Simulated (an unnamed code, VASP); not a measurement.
# BAs in two plane-wave programs, part 2 of 2

Aim: how closely do two programs agree when they are given the same cell, functional and k mesh? The cell is taken from a series of runs on this material, whose earlier steps may have relaxed, scaled, displaced or heated it; both programs get it as it stands.

VASP 6.6.1 and the unnamed code.

So far: The starting structure; VASP: zone-centre phonons, PBE.

## (3) the unnamed code: zone-centre phonons, PBE

Level of this step: the unnamed code beside VASP: Kohn-Sham DFT, plane waves, PBE (unnamed code).

The unnamed code runs on its PAW soft_1 files.

The same cell, functional and mesh now go to the unnamed code, which takes its cutoff from its data sets.

input.yaml reads:

```yaml
crystal:
  lattice:
    - [0.0, 2.3806173713, 2.4160534594]
    - [2.3806173713, 0.0, 2.4160534594]
    - [2.3806173713, 2.3806173713, 0.0]
  atoms:
    - { symbol: B, position: [0.0, 0.0, 0.0] }
    - { symbol: As, position: [0.75, 0.75, 0.75] }
kpoints:
  mp_grid: { grid: [12, 12, 12] }
hamiltonian:
  xc: pbe
  pseudopotentials: { kind: paw, paw: { folder: soft_1 } }
scf:
  occupations: { method: fixed }
output:
  eigenvalues: true
phonons:
  method: dfpt
  dielectric: true
  rigid_motions: translations
```

The run is started by

```console
dft run input.yaml --threads 4 --pin off --max-ram 10240MiB --backend cpu --events-out ev --progress --plain --runs-dir out
```

Numbers of over 12 decimals in the logs are rounded to 6 here.

Log:

```text
Engine: dft, aarch64-unknown-linux-gnu
Pseudopotentials: kind: paw
Pseudopotential: B, paw, valence charge 3, recommended cutoff 420 eV (normal), soft_1/B.paw
Pseudopotential: As, paw, valence charge 15, recommended cutoff 420 eV (normal), soft_1/As.paw
Functional definition: PBE
  parameter kappa = 0.804
  parameter beta = 0.066725
  exchange = pbe_x(kappa = kappa, mu = beta*pi^2/3)
  correlation = pbe_c(beta = beta)
Crystal: 2 atoms, lattice volume = 27.385 Å³
Basis set: ecut = 420 eV, 533 PW (Γ), exchange–correlation on 48×48×48 points (8 copies of the dense FFT grid, shifted against one another)
Bands: 13, of which v1, the nominal top of the filled ones, is band 9 counted from 1 (8 counted from 0)
Symmetry: 8 space group operations
k-points: 868 of 1728 (irreducible under 1 space group operation, time reversal used)
Non-local potential: B, projectors of the file, l = 0: 2, l = 1: 2, l = 2: 1
Non-local potential: As, projectors of the file, l = 0: 2, l = 1: 2, l = 2: 3, l = 3: 1
PAW form: soft (Blöchl's): semilocal exchange-correlation on the pseudo side does not see the compensation charge
PAW one-centre angular grid: B, 110 points (default); XC on 64 Gauss nodes
PAW one-centre angular grid: As, 590 points (default); XC on 64 Gauss nodes
Initial density: superposition of atomic densities (chi_scale 0.1, normalization cell, long waves kept (reshape's long-wave potential 0.00 eV rms))
Initial wavefunctions: pseudopotential atomic-orbital guess
Functional: x = pbe(κ = 0.804, μ = 0.219515), c = pbe(β = 0.066725)
SCF iter   1: F=—  HF=-5012.734660 eV  |F-HF|=—  |Δ(HF+E_count)|=         —  Δρ=7.74e-2  dr2=2.13e0  ethr=3.10e-3  ⟨swp⟩=4.3  Hψ=57495  notcnv=0  defer=1076
preconditioner: auto → none  [insulator: Δε(μ)=1.639 eV  Ē_g=12.401 eV  n_scr=8 (ndim 8)  ℏωp=20.1 eV  f_vac=0.000  ε∞_Penn≈3.6]
SCF iter   2: F=—  HF=-5012.137893 eV  |F-HF|=—  |Δ(HF+E_count)|=   5.97e-1  Δρ=2.56e-2  dr2=1.56e-1  ethr=3.10e-3  ⟨swp⟩=2.5  Hψ=24654  notcnv=0  defer=1364
SCF iter   3: F=—  HF=-5012.107357 eV  |F-HF|=—  |Δ(HF+E_count)|=   3.05e-2  Δρ=1.12e-2  dr2=2.30e-2  ethr=8.69e-4  ⟨swp⟩=2.5  Hψ=17928  notcnv=0  defer=1646
SCF iter   4: F=—  HF=-5012.107216 eV  |F-HF|=—  |Δ(HF+E_count)|=   1.41e-4  Δρ=4.51e-3  dr2=4.36e-3  ethr=1.28e-4  ⟨swp⟩=2.9  Hψ=18577  notcnv=0  defer=1709
SCF iter   5: F=—  HF=-5012.106459 eV  |F-HF|=—  |Δ(HF+E_count)|=   7.56e-4  Δρ=9.93e-4  dr2=1.97e-4  ethr=2.42e-5  ⟨swp⟩=3.0  Hψ=20829  notcnv=0  defer=1735
SCF iter   6: F=—  HF=-5012.106475 eV  |F-HF|=—  |Δ(HF+E_count)|=   1.61e-5  Δρ=1.21e-4  dr2=2.72e-6  ethr=1.10e-6  ⟨swp⟩=3.0  Hψ=20728  notcnv=0  defer=1709
SCF iter   7: F=—  HF=-5012.106477 eV  |F-HF|=—  |Δ(HF+E_count)|=   2.20e-6  Δρ=7.68e-6  dr2=1.19e-8  ethr=1.51e-8  ⟨swp⟩=2.0  Hψ=14756  notcnv=0  defer=4
SCF iter   8: F=—  HF=-5012.106477 eV  |F-HF|=—  |Δ(HF+E_count)|=   4.94e-9  Δρ=5.03e-7  dr2=6.11e-11  ethr=1.00e-12  ⟨swp⟩=5.6  Hψ=68868  notcnv=0
SCF iter   9: F=-5012.106477 eV  HF=-5012.106477 eV  |F-HF|=1.82e-12  |Δ(HF+E_count)|=  2.00e-11  Δρ=6.44e-8  dr2=9.54e-13  ethr=1.00e-12  ⟨swp⟩=6.0  Hψ=48262  notcnv=0
SCF 1 converged in 9 iterations: F = -5012.106477 eV  dr2 = 9.54e-13
  greatest PAW one-centre occupation: 0.999 electrons in one spin orbital (limit 2), on the As atom at site 1 (counted from 0), in its partial waves of l = 2
NSCF: frozen V_eff on 3 k-points
DFPT response loops at Γ: preconditioner auto → none (the input reference at scf.mixing.eps_inf says where Resta's filter doesn't serve); β = 0.50; Broyden in place of MSR1
── the response to a field inside a basis, on 12×12×12 k-points: an SCF that follows is theirs, and a resumed run solves both again ──
Bands: 10, of which v1, the nominal top of the filled ones, is band 9 counted from 1 (8 counted from 0)
k-points: 468 of 1728 (irreducible under 2 space group operations, time reversal used)
Initial density: handed on by an earlier stage of this run
Initial wavefunctions: pseudopotential atomic-orbital guess (no wavefunctions were taken with the density)
Eigensolver: Dense (468 Hₖ)
SCF iter   1: F=—  HF=-5012.106107 eV  |F-HF|=—  |Δ(HF+E_count)|=         —  Δρ=1.20e-4  dr2=9.20e-7  ethr=1.00e-1
preconditioner: auto → none  [insulator: Δε(μ)=1.234 eV  Ē_g=9.660 eV  n_scr=8 (ndim 8)  ℏωp=20.1 eV  f_vac=0.001  ε∞_Penn≈5.3]
SCF iter   2: F=—  HF=-5012.106109 eV  |F-HF|=—  |Δ(HF+E_count)|=   1.07e-6  Δρ=6.45e-5  dr2=3.06e-7  ethr=5.11e-9
SCF iter   3: F=-5012.106109 eV  HF=-5012.106109 eV  |F-HF|=2.17e-8  |Δ(HF+E_count)|=   4.59e-7  Δρ=1.26e-5  dr2=2.58e-8  ethr=1.70e-9
SCF 1 converged in 3 iterations: F = -5012.106109 eV  dr2 = 2.58e-8
DFPT response loops at Γ: mixed as the last ones told, above
SCF converged after 9 iterations
Free energy (F): -5012.106477 eV
Harris-Foulkes:  -5012.106477 eV  (|F-HF|=1.82e-12)
Internal energy: -5012.106477 eV  (E = F + TS)
E sigma→0 (E₀):  -5012.106477 eV
Fermi energy:    10.673464 eV
--- Per-component energies (eV) ---
  E_band       = -219.181331
  E_kinetic    = 146.693738
  E_local      = -1958.845568  (includes V_loc(G=0)·N_el)
  E_nonlocal   = -384.206563
  E_hartree    = 1102.975714
  E_xc         = -103.293593
  E_vxc        = -112.562964  (∫ρ·V_xc dr)
  E_paw        = -2092.427119  (= ΣΔE_a)
  E_vpaw       = -116.211375  (= ΣTr[D̂ρ^β])
  E_aug_tail   = -0.000001  (compensation charges beyond the density's cutoff)
  E_ewald      = -1723.003085
  E_smearing   = -0.000000  (= −TS)
  E_closure    = 0.000000  (closes the sum)
  Σ components = -5012.106477   (vs F -5012.106477, Δ=0.00e0)
--- Band table (eV; the first three rows and the last of 868) ---
  k-point 0: bands = [... 5 lower, -4.7317, 10.5280, 10.6735, 10.6735, 13.8681, 13.8681, 13.9633, 15.2295]
  k-point 1: bands = [... 5 lower, -4.6181, 9.5845, 10.3609, 10.4588, 14.0204, 14.1574, 14.2314, 15.8685]
  k-point 2: bands = [... 5 lower, -4.2812, 7.6765, 9.8897, 10.0066, 13.8944, 14.7665, 14.8049, 17.2241]
  k-point 867: bands = [... 5 lower, -1.8813, 1.8830, 8.7253, 8.9014, 13.2723, 15.3662, 15.4739, 19.5002]
--- Phonons (Γ-DFPT): 4 representative perturbations + reference, on 868 of 1728 k-points (Σ response iterations 12) ---
  k mesh reduced under 1 symmetry operation, with k and −k counted as one. Each operation leaves every solved perturbation unchanged. A smaller set is not considered because the run solves the response to a homogeneous field
  ASR residual: 4.955e-5 → 0.000e0 eV/Å²; symmetrization residual: 4.575e-6 eV/Å²
  ASR residual per site (eV/Å²): 4.96e-5 6.62e-6
  Γ frequencies (cm⁻¹): 0.00 0.00 0.00 686.90 687.81 687.81
  ε∞ (high-frequency dielectric tensor):
        9.711836     0.000000    -0.000000
        0.000000     9.711836     0.000000
       -0.000000     0.000000     9.971632
  ε⁰ (static dielectric tensor: ions relaxed, cell fixed):
        9.809481     0.000000    -0.000000
        0.000000     9.809481     0.000000
       -0.000000     0.000000    10.060876
  ε⁰ − ε∞ (ionic part):
        0.097644     0.000000    -0.000000
        0.000000     0.097644     0.000000
       -0.000000     0.000000     0.089244
  softest optical mode at Γ: 686.90 cm⁻¹; the repairs (sum rule, projections) moved no ω² at Γ by more than (1.39 cm⁻¹)²
  Born effective charges Z* (e; rows j = field, columns β = displacement):
    site 0:
        -0.49282    0.00000   -0.00000
         0.00000   -0.49282   -0.00000
         0.00000   -0.00000   -0.47052
    site 1:
         0.49282    0.00000    0.00000
         0.00000    0.49282    0.00000
        -0.00000    0.00000    0.47052
  Z* charge neutrality: 2.587e-4 e pre-enforcement
  solved inside a basis spanned on kpoints, on 12×12×12 k-points, its susceptibility summed on 16×16×16: ε∞ is read to err by 2.8e-2, Z* by 1.6e-2 e (field_mesh: kpoints solves on kpoints); Z* is corrected for what the basis lacks
  optical modes at Γ without the LO–TO term, one row a degenerate level:
      ω (cm⁻¹)  modes    IR ((D/Å)²/amu)
        686.90      1             0.5407
        687.81      2             1.1862
  optical modes at Γ + LO–TO along q̂ = [1.0000, 0.0000, 0.0000]:
      ω (cm⁻¹)  modes    IR ((D/Å)²/amu)
        686.90      1             0.5407
        687.81      1             0.5931
        691.26      1             0.5931
  optical modes at Γ + LO–TO along q̂ = [0.0000, 1.0000, 0.0000]:
      ω (cm⁻¹)  modes    IR ((D/Å)²/amu)
        686.90      1             0.5407
        687.81      1             0.5931
        691.26      1             0.5931
  optical modes at Γ + LO–TO along q̂ = [0.0000, 0.0000, 1.0000]:
      ω (cm⁻¹)  modes    IR ((D/Å)²/amu)
        687.81      2             1.1862
        689.97      1             0.5407
```

Run time: 68 s. Hardware: 4 threads of Arm Neoverse V2, shared host; peak memory 1.3 GiB.

In the SCF lines HF is the Harris–Foulkes energy and dr2 the Hartree energy of the density residual, in eV; the loop may stop once dr2 is under the threshold and the program's other checks hold. Hψ counts applications of the Hamiltonian.

## (4) Differences

Known differences besides the potentials themselves: fixed occupations in the unnamed code, narrow Gaussian smearing in VASP; VASP's response is taken on the typed mesh, the unnamed code refines its own for the field response alone; the data sets hold 18 valence electrons in the unnamed code (on its PAW soft_1 files) and 8 in VASP; the cutoff is 420 eV in the unnamed code and 500 eV in VASP. Total energies have different zeros and are not compared.

Compared:

| quantity | unnamed code | VASP | difference |
| --- | --- | --- | --- |
| ε∞ xx | 9.71 | 9.73 | -0.19 % |
| ε∞ yy | 9.71 | 9.73 | -0.19 % |
| ε∞ zz | 9.97 | 9.99 | -0.17 % |
| Born charge of B1 (mean of the diagonal) (e) | -0.49 | -0.52 | +0.03 |
| Born charge of As2 (mean of the diagonal) (e) | 0.49 | 0.52 | -0.03 |
| optical mode 1 (cm⁻¹) | 686.9 | 691.8 | -0.71 % |
| optical mode 2 to 3 (cm⁻¹) | 687.8 | 692.6 | -0.69 % |

Modes are paired by rising frequency, not by their patterns, so a pair may set unlike modes beside each other; they are those without the splitting of longitudinal modes.

## (5) What came out

```json
{
  "r.m.s. difference of the optical zone-centre modes, each program's sorted by frequency (zone-centre phonons, PBE)": "4.8 cm⁻¹",
  "difference in optical mode 1 (zone-centre phonons, PBE)": "-0.7 %"
}
```

The r.m.s. difference of the optical zone-centre modes, each program's sorted by frequency is 4.8 cm⁻¹ (zone-centre phonons, PBE). The data sets hold unlike numbers of valence electrons (18 in the unnamed code and 8 in VASP), so part of the differences may come from the potentials. Among the rows given in per cent, the largest difference of the zone-centre phonons, PBE pair is in optical mode 1, -0.7 %. How closely two codes agree says nothing of how well the functional describes the real material.

[Lines on the potential files, build, host, timing and source positions are cut from VASP's logs without a mark.]

[Logs are printed without paths, hosts, clocks, repeated set-up lines and the standing remarks that a program may print on its own settings, such as how far it seeks lower states.]

[Hosts, paths, dates, database ids (printed as entryN), source tags and the programs' standing remarks are cut or masked in the printed files.]

[VASP runs that did not converge can be left out without a line of their own.]
